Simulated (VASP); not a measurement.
A run of VASP 6.6.1:

Contents of INCAR:

```
GGA = PS
PREC = Accurate
ENCUT = 200
EDIFF = 1E-7
ALGO = Normal
LREAL = F
LASPH = T
ISMEAR = 0
SIGMA = 0.03
ISYM = 0
LWAVE = F
LCHARG = F
IBRION = 0
SMASS = -2
POTIM = 1
NSW = 9
NELMIN = 4
KPAR = 2
```

The input KPOINTS:

```
Automatic mesh
0
Gamma
  4 4 4
  0 0 0
```

The input POSCAR:

```
NaI
1.0
    0.0000000000      3.2364000000      3.2364000000
    3.2364000000      0.0000000000      3.2364000000
    3.2364000000      3.2364000000      0.0000000000
I Na
1 1
Direct
    0.5075824134      0.4924175866      0.4924175866
   -0.0418552333      0.0418552333      0.0418552333

    0.0122698614   0.0000000000   0.0000000000
   -0.0677301386   0.0000000000   0.0000000000
```

Potentials or basis: VASP PAW PBE potentials, release 64 (I, Na).

Launch:

```console
$ cat potpaw_PBE.64/I/POTCAR potpaw_PBE.64/Na/POTCAR > POTCAR
$ mpirun -np 2 vasp_std > vasp.out
```

Hardware: 2 MPI ranks on Intel(R) Xeon(R) 6975P-C (Granite Rapids), on a shared host.

**Question.** Estimate the wall time of this run.

**Answer.** Wall time 10 s on 2 MPI ranks on Intel(R) Xeon(R) 6975P-C (Granite Rapids), with other jobs on the host, peak memory 0.13 GiB a rank. Counts: scf iterations 47, k points 36, ion steps 9.
